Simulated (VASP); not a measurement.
# AlW6O18 (a cell with a defect) in VASP: single point with PBE+D3(BJ)

Aim: the single point of AlW6O18 (a cell with a defect) with PBE+D3(BJ).

All numbers are computed with VASP 6.6.1; they aren't measurements. Logs are shortened: lines on timing, memory, paths and dates and some standing lists are left out, and cuts for length are marked.

## (1) The cell of the first run

The cell holds a defect, 25 atoms: a = 7.511 Å, b = 7.511 Å, c = 7.712 Å, α = 90.00°, β = 90.00°, γ = 120.00°.

## (2) Single point, PBE+D3(BJ), collinear spin

File INCAR:

```
SYSTEM = AlW6O18
ALGO     = Normal         ! electronic algorithm
EDIFF    = 1E-6           ! SCF threshold, eV
ENCUT    = 520            ! plane-wave cutoff, eV
GGA      = PE             ! functional
GGA_COMPAT= .FALSE.      
ISIF     = 2              ! what is computed and relaxed
ISMEAR   = -1             ! smearing method
ISPIN    = 2              ! spin polarisation
IVDW     = 12             ! dispersion correction
LASPH    = .TRUE.         ! aspherical terms in the spheres
LCHARG   = .TRUE.         ! write CHGCAR
LELF     = .TRUE.         ! ELF
LMAXMIX  = 4              ! l up to which the mixer works
LORBIT   = 11             ! projections on sites
LREAL    = .FALSE.        ! projectors in reciprocal space
LVHAR    = .TRUE.       
LWAVE    = .FALSE.        ! write WAVECAR
MAGMOM   = 0 0 0 0 0 0 0 0 0 0 0 0 0 0 0 0 0 0 0 0 0 0 0 0 1 ! initial moments
NBANDS   = 120            ! bands
NELM     = 200            ! most SCF steps
PREC     = Accurate       ! precision mode
SIGMA    = 0.02           ! smearing width, eV
```

File KPOINTS:

```
k-points
0
G
  2 2 1
  0 0 0
```

File POSCAR:

```
AlW6O18
1.0
    7.5109760000      0.0000000000      0.0000000000
   -3.7554880000      6.5046960000      0.0000000000
    0.0000000000      0.0000000000      7.7117590000
W O Al
6 18 1
Direct
    0.5765718419      0.5875447523      0.2629750229
    0.5593800084      0.5998128122      0.8015551316
   -0.0032207389      0.5001771028      0.7722622037
    0.4432571441     -0.0105462269      0.2427980439
    0.4845267597      0.0247820959      0.7571035350
   -0.0065268725      0.4830202672      0.2501504521
    0.5926909696      0.5062957592      0.5148241795
    0.4888031145      0.5052042401      0.0398352697
    0.8326805025      0.6093597610      0.2551168936
    0.7630908060      0.5270038754      0.8065734419
    0.3778900349      0.1771335663      0.6734779964
    0.3445885099      0.1660492666      0.2813625270
    0.7204023016      0.2565377383      0.2679544317
    0.8120036547      0.2053900751      0.7555085681
    0.4680075884     -0.0880594574      0.5160041957
    0.4763385522      0.0021215442      0.0038771959
    0.2055664149      0.7503963291      0.2514342059
    0.1782024288      0.7796521159      0.7895085933
   -0.0190844629      0.4150078651     -0.0004408851
    0.6488171094      0.8483716995      0.8313926823
    0.6654914405      0.8601785541      0.2642717440
    0.0072160033      0.4661709018      0.5164710152
    0.2893525437      0.4515045745      0.3167370765
    0.2430777028      0.4404356483      0.7282774267
    0.2709322747      0.2935878940      0.5390987970
```

Potentials or basis: VASP PAW PBE potentials, release 64 (W_sv, O, Al).

The run is started by

```sh
$ cat potpaw_PBE.64/W_sv/POTCAR potpaw_PBE.64/O/POTCAR potpaw_PBE.64/Al/POTCAR > POTCAR
$ mpirun -np 1 vasp_std > vasp.out
```

OUTCAR:

```text
SYSTEM = AlW6O18
   EDIFF = 1E-6
   ENCUT = 520
   GGA = PE
   ISIF = 2
   ISMEAR = -1
   ISPIN = 2
   IVDW = 12
   LASPH = .TRUE.
   LORBIT = 11
   LREAL = .FALSE.
   NELM = 200
   PREC = Accurate
 IVDW          = 12

 ion  position               nearest neighbor table
   1  0.577  0.588  0.263-  21 1.81   8 1.84   9 1.85  23 1.91   7 2.06  25 3.10
   2  0.559  0.600  0.802-  20 1.65  10 1.87   8 1.95  24 2.13   7 2.37  25 3.02
   3  0.997  0.500  0.772-  19 1.85  18 1.85  10 1.88  14 1.94  22 2.00  24 2.14
   4  0.443  0.989  0.243-  17 1.79  12 1.84  16 1.86  13 2.05  15 2.22  21 2.32
   5  0.485  0.025  0.757-  11 1.81  16 1.91  15 2.02  18 2.12  14 2.13  20 2.29
   6  0.993  0.483  0.250-  17 1.84   9 1.87  13 1.91  19 1.99  22 2.06  23 2.41
   7  0.593  0.506  0.515-   1 2.06  25 2.14   2 2.37
   8  0.489  0.505  0.040-   1 1.84   2 1.95
   9  0.833  0.609  0.255-   1 1.85   6 1.87
  10  0.763  0.527  0.807-   2 1.87   3 1.88
  11  0.378  0.177  0.673-  25 1.79   5 1.81
  12  0.345  0.166  0.281-   4 1.84  25 2.39
  13  0.720  0.257  0.268-   6 1.91   4 2.05
  14  0.812  0.205  0.756-   3 1.94   5 2.13
  15  0.468  0.912  0.516-   5 2.02   4 2.22
  16  0.476  0.002  0.004-   4 1.86   5 1.91
  17  0.206  0.750  0.251-   4 1.79   6 1.84
  18  0.178  0.780  0.790-   3 1.85   5 2.12
  19  0.981  0.415  1.000-   3 1.85   6 1.99
  20  0.649  0.848  0.831-   2 1.65   5 2.29
  21  0.665  0.860  0.264-   1 1.81   4 2.32
  22  0.007  0.466  0.516-   3 2.00   6 2.06
  23  0.289  0.452  0.317-   1 1.91  25 2.05   6 2.41
  24  0.243  0.440  0.728-  25 1.90   2 2.13   3 2.14
  25  0.271  0.294  0.539-  11 1.79  24 1.90  23 2.05   7 2.14  12 2.39   2 3.02   1 3.10

  LATTYP: Found a hexagonal cell.
 ALAT       =     7.5109760000
 C/A-ratio  =     1.0267319454

  Lattice vectors:

 A1 = (   7.5109760000,   0.0000000000,   0.0000000000)
 A2 = (  -3.7554880000,   6.5046960000,   0.0000000000)
 A3 = (   0.0000000000,   0.0000000000,   7.7117590000)

Analysis of symmetry for initial positions (statically):
=====================================================================
 Subroutine PRICEL returns:
 Original cell was already a primitive cell.

 Routine SETGRP: Setting up the symmetry group for a
 hexagonal supercell.

 Subroutine GETGRP returns: Found  1 space group operations
 (whereof  1 operations were pure point group operations)
 out of a pool of 24 trial point group operations.

The static configuration has the point symmetry C_1 .

Analysis of symmetry for dynamics (positions and initial velocities):
=====================================================================
 Subroutine PRICEL returns:
 Original cell was already a primitive cell.

 Routine SETGRP: Setting up the symmetry group for a
 hexagonal supercell.

 Subroutine GETGRP returns: Found  1 space group operations
 (whereof  1 operations were pure point group operations)
 out of a pool of 24 trial point group operations.

The dynamic configuration has the point symmetry C_1 .

Analysis of structural, dynamic, and magnetic symmetry:
=====================================================================
 Subroutine PRICEL returns:
 Original cell was already a primitive cell.

 Routine SETGRP: Setting up the symmetry group for a
 hexagonal supercell.

 Subroutine GETGRP returns: Found  1 space group operations
 (whereof  1 operations were pure point group operations)
 out of a pool of 24 trial point group operations.

The overall configuration has the point symmetry C_1 .

 Subroutine INISYM returns: Found  1 space group operations
 (whereof  1 operations are pure point group operations),
 and found     1 'primitive' translations

----------------------------------------------------------------------------------------

                                     Primitive cell

  volume of cell :     376.7704

  direct lattice vectors                    reciprocal lattice vectors
     7.510976000  0.000000000  0.000000000     0.133138490  0.076867543  0.000000000
    -3.755488000  6.504696000  0.000000000     0.000000000  0.153735086  0.000000000
     0.000000000  0.000000000  7.711759000     0.000000000  0.000000000  0.129672102

  length of vectors
[... 94 lines left out ...]
   ions per type =               6  18   1
   NGX,Y,Z   is equivalent  to a cutoff of  12.39, 12.39, 12.93 a.u.
   NGXF,Y,Z  is equivalent  to a cutoff of  24.79, 24.79, 25.87 a.u.
 SYSTEM =  AlW6O18
   PREC   = accura    normal or accurate (medium, high low for compatibility)
   ISTART =      0    job   : 0-new  1-cont  2-samecut
   ICHARG =      2    charge: 1-file 2-atom 10-const
   ISPIN  =      2    spin polarized calculation?
   LNONCOLLINEAR =      F non collinear calculations
   LSORBIT =      F    spin-orbit coupling
   LASPH  =      T    aspherical Exc in radial PAW
   ENCUT  =  520.0 eV  38.22 Ry    6.18 a.u.  13.97 13.97 14.34*2*pi/ulx,y,z
   NELM   =    200;   NELMIN=  2; NELMDL= -5     # of ELM steps
   EDIFF  = 0.1E-05   stopping-criterion for ELM
   LREAL  =      F    real-space projection
   EDIFFG = 0.1E-04   stopping-criterion for IOM
   NSW    =      0    number of steps for IOM
   IBRION =     -1    ionic relax: 0-MD 1-quasi-New 2-CG
   NFREE  =      0    steps in history (QN), initial steepest desc. (CG)
   ISIF   =      2    stress and relaxation
   ISYM   =      2    0-nonsym 1-usesym 2-fastsym
   POTIM  = 0.5000    time-step for ionic-motion
   TEBEG  =    0.0;   TEEND  =   0.0 temperature during run
   PSTRESS=    0.0 pullay stress
   NELECT =     195.0000    total number of electrons
   NUPDOWN=      -1.0000    fix difference up-down
   EMIN   =  10.00;   EMAX   =-10.00  energy-range for DOS
   EFERMI =   0.00;   METHOD = LEGACY
   ISMEAR =    -1;   SIGMA  =   0.02  broadening in eV -4-tet -1-fermi 0-gaus
   EFERMI_NEDOS =   21; number of points for ismear=-14 and -15
   IALGO  =     38    algorithm
   IMIX   =      4    mixing-type and parameters
     AMIX     =   0.40;   BMIX     =  1.00
     AMIX_MAG =   1.60;   BMIX_MAG =  1.00
  volume/ion in A,a.u.               =      15.07       101.70
  Fermi-wavevector in a.u.,A,eV,Ry     =   1.314400  2.483855 23.506056  1.727646
  Thomas-Fermi vector in A             =   2.444655
   LORBIT       =     11    0 simple, 1 ext, 2 COOP (PROOUT), +10 PAW based schemes
   GGA     = PE    functional components
   LHFCALC =     F    Hartree Fock is set to
   AEXX    =    0.0000 exact exchange contribution
   IVDW    =    12    specifies the selected vdW correction
   LEPSILON=     F    determine dielectric tensor
   LRPA    =     F    only Hartree local field effects (RPA)
 spin polarized calculation
  energy-cutoff  :      520.00
  volume of cell :      376.77
 maximum number of plane-waves:     10178
 NGX is ok and might be reduce to    56
   NGX = 27   NGY = 27   NGZ = 29

 number of electron     195.0000011 magnetization       0.2555183

 number of electron     195.0000012 magnetization      -0.3871589

 Free energy of the ion-electron system (eV)
  ---------------------------------------------------
  ext. energy  EPLUGINS =         0.00000000
  ---------------------------------------------------
  free energy    TOTEN  =      -216.10572275 eV

  energy without entropy =     -216.09449714  energy(sigma->0) =     -216.10010994

 E-fermi :   3.3386     XC(G=0):  -9.2970

 val. band max:        3.3176773367   @ k =   0.5000   0.0000   0.0000
 cond. band min:       3.3545542555   @ k =   0.5000   0.5000   0.0000
 fundamental gap:      0.0368769188
 Fermi energy:         3.3386308572

 spin component 1

 k-point     1 :       0.0000    0.0000    0.0000
  band No.  band energies     occupation
      1     -73.2566      1.00000
      2     -73.1634      1.00000
      3     -73.0835      1.00000
      4     -73.0407      1.00000
      5     -72.9512      1.00000
      6     -72.8572      1.00000
[... 437 lines left out ...]
    108       5.2879      0.00000
    109       5.3331      0.00000
 Fermi energy:         3.3386308572

 spin component 2

 k-point     1 :       0.0000    0.0000    0.0000
  band No.  band energies     occupation
      1     -73.3707      1.00000
      2     -73.1505      1.00000
      3     -73.0940      1.00000
      4     -73.0438      1.00000
      5     -72.9487      1.00000
      6     -72.8807      1.00000
[... 437 lines left out ...]
    108       5.2551      0.00000
    109       5.2964      0.00000
 [bands above 109 left out]

------------------------ aborting loop because EDIFF is reached ----------------------------------------

 Edisp (eV)   -3.90873

 E8    (eV) :    -1.5796

  FORCE on cell =-STRESS in cart. coord.  units (eV):
  Direction    XX          YY          ZZ          XY          YZ          ZX
  --------------------------------------------------------------------------------------
  -------------------------------------------------------------------------------------
  Total     -12.70496    10.82646   -33.58608    -7.22398    -1.66993    -0.01089
  in kB     -54.02651    46.03841  -142.82134   -30.71924    -7.10121    -0.04630
  external pressure =      -50.27 kB  Pullay stress =        0.00 kB

 VOLUME and BASIS-vectors are now :
 -----------------------------------------------------------------------------
  energy-cutoff  :      520.00
  volume of cell :      376.77
      direct lattice vectors                 reciprocal lattice vectors
     7.510976000  0.000000000  0.000000000     0.133138490  0.076867543  0.000000000
    -3.755488000  6.504696000  0.000000000     0.000000000  0.153735086  0.000000000
     0.000000000  0.000000000  7.711759000     0.000000000  0.000000000  0.129672102

 POSITION                                       TOTAL-FORCE (eV/Angst)
 -----------------------------------------------------------------------------------
      2.12410      3.82180      2.02800        -0.931427      1.253704      3.689361
      1.94890      3.90160      6.18140         0.047897     -7.663750     -2.297496
      5.60838      3.25350      5.95550         0.775439     -0.984607     -3.083265
     -0.38659      6.43610      1.87240         1.509861      6.096458      3.988010
      3.54620      0.16120      5.83860         1.769797     -0.860776     -4.175206
      5.64798      3.14190      1.92910        -1.248514     -4.122176      2.599796
[... 17 lines left out ...]
      0.17170      2.86490      5.61630         2.026604      0.289159     -0.039273
      0.93240      1.90970      4.15740         1.066513      3.256731     -1.499801
 -----------------------------------------------------------------------------------
    total drift:                               -0.000300     -0.000635      0.003384

  FREE ENERGIE OF THE ION-ELECTRON SYSTEM (eV)
  ---------------------------------------------------
  free  energy   TOTEN  =      -220.0144488670 eV

  energy  without entropy=     -220.0032232513  energy(sigma->0) =     -220.00883606

 total charge

# of ion       s       p       d       tot
------------------------------------------
    1        2.402   6.473   3.207  12.082
    2        2.380   6.399   3.367  12.146
    3        2.372   6.507   3.068  11.947
    4        2.373   6.441   3.118  11.932
    5        2.334   6.370   3.014  11.718
    6        2.347   6.430   3.076  11.853
[... 17 lines left out ...]
   24        1.555   3.471   0.000   5.026
   25        0.308   0.300   0.000   0.608
--------------------------------------------------
tot         42.850 101.202  18.851 162.903

 magnetization (x)

# of ion       s       p       d       tot
------------------------------------------
    1        0.000  -0.000   0.005   0.005
    2        0.000  -0.000   0.026   0.026
    3       -0.001  -0.001  -0.044  -0.045
    4       -0.000  -0.000  -0.020  -0.020
    5       -0.009  -0.002  -0.212  -0.223
    6       -0.000  -0.001  -0.005  -0.006
[... 17 lines left out ...]
   24       -0.000   0.006   0.000   0.006
   25       -0.010  -0.007   0.000  -0.017
--------------------------------------------------
tot         -0.023  -0.006  -0.250  -0.279
```

Run time: 22 min. Hardware: 1 thread of Intel Xeon 8259CL, shared host; peak memory 0.73 GiB.

What came out:

- Free energy: -220.0144 eV
- Pressure: -5.0 GPa
- Largest force: 8.001 eV/Å
- Net moment: -0.39 μB per cell
- Site moments: W +0.01, +0.03, -0.04, -0.02, -0.22, -0.01; O -0.00, +0.00, -0.01, +0.01 (each value once); Al -0.02 μB
- Valence electrons inside the program's atomic spheres: W 12.08, 12.15, 11.95, 11.93, 11.72, 11.85; O 4.95, 5.06, 5.10, 5.09, 4.97, 5.02, 4.98, 4.92, 5.08, 5.15, 5.05, 4.99, 5.03 (each value once); Al 0.61
- Dispersion energy per atom: -0.156 eV

Forces in eV/Å, atoms in the order of the input:
```
W   -0.931  1.254  3.689
W    0.048 -7.664 -2.297
W    0.775 -0.985 -3.083
W    1.510  6.096  3.988
W    1.770 -0.861 -4.175
W   -1.249 -4.122  2.600
O   -2.816  0.634  0.263
O    0.582  0.225 -2.572
O    0.492  1.221 -1.231
O   -0.242  1.042  0.167
O   -0.411 -0.172  0.951
O    1.013 -2.002  0.787
O    1.613 -1.907 -0.541
O   -3.726 -1.540 -0.866
O   -0.248  1.310  1.686
O    0.051 -0.107 -0.327
O   -0.284 -0.215 -0.922
O    1.360  0.983 -0.125
O    1.316  1.007  3.664
O   -0.611  3.932  0.111
O   -0.746 -1.222 -0.596
O   -0.655  0.409 -1.109
O   -1.705 -0.864  1.479
O    2.027  0.289 -0.039
Al   1.067  3.257 -1.500
```

Stress tensor (GPa, compression positive):
```
 -5.40  -3.07   0.00
 -3.07   4.60  -0.71
  0.00  -0.71 -14.28
```

Caveat: the k points lie up to 0.81 Å⁻¹ apart; the atoms stand as in a frame of molecular dynamics; spin-orbit coupling is left out, which moves the levels of the heavy elements.
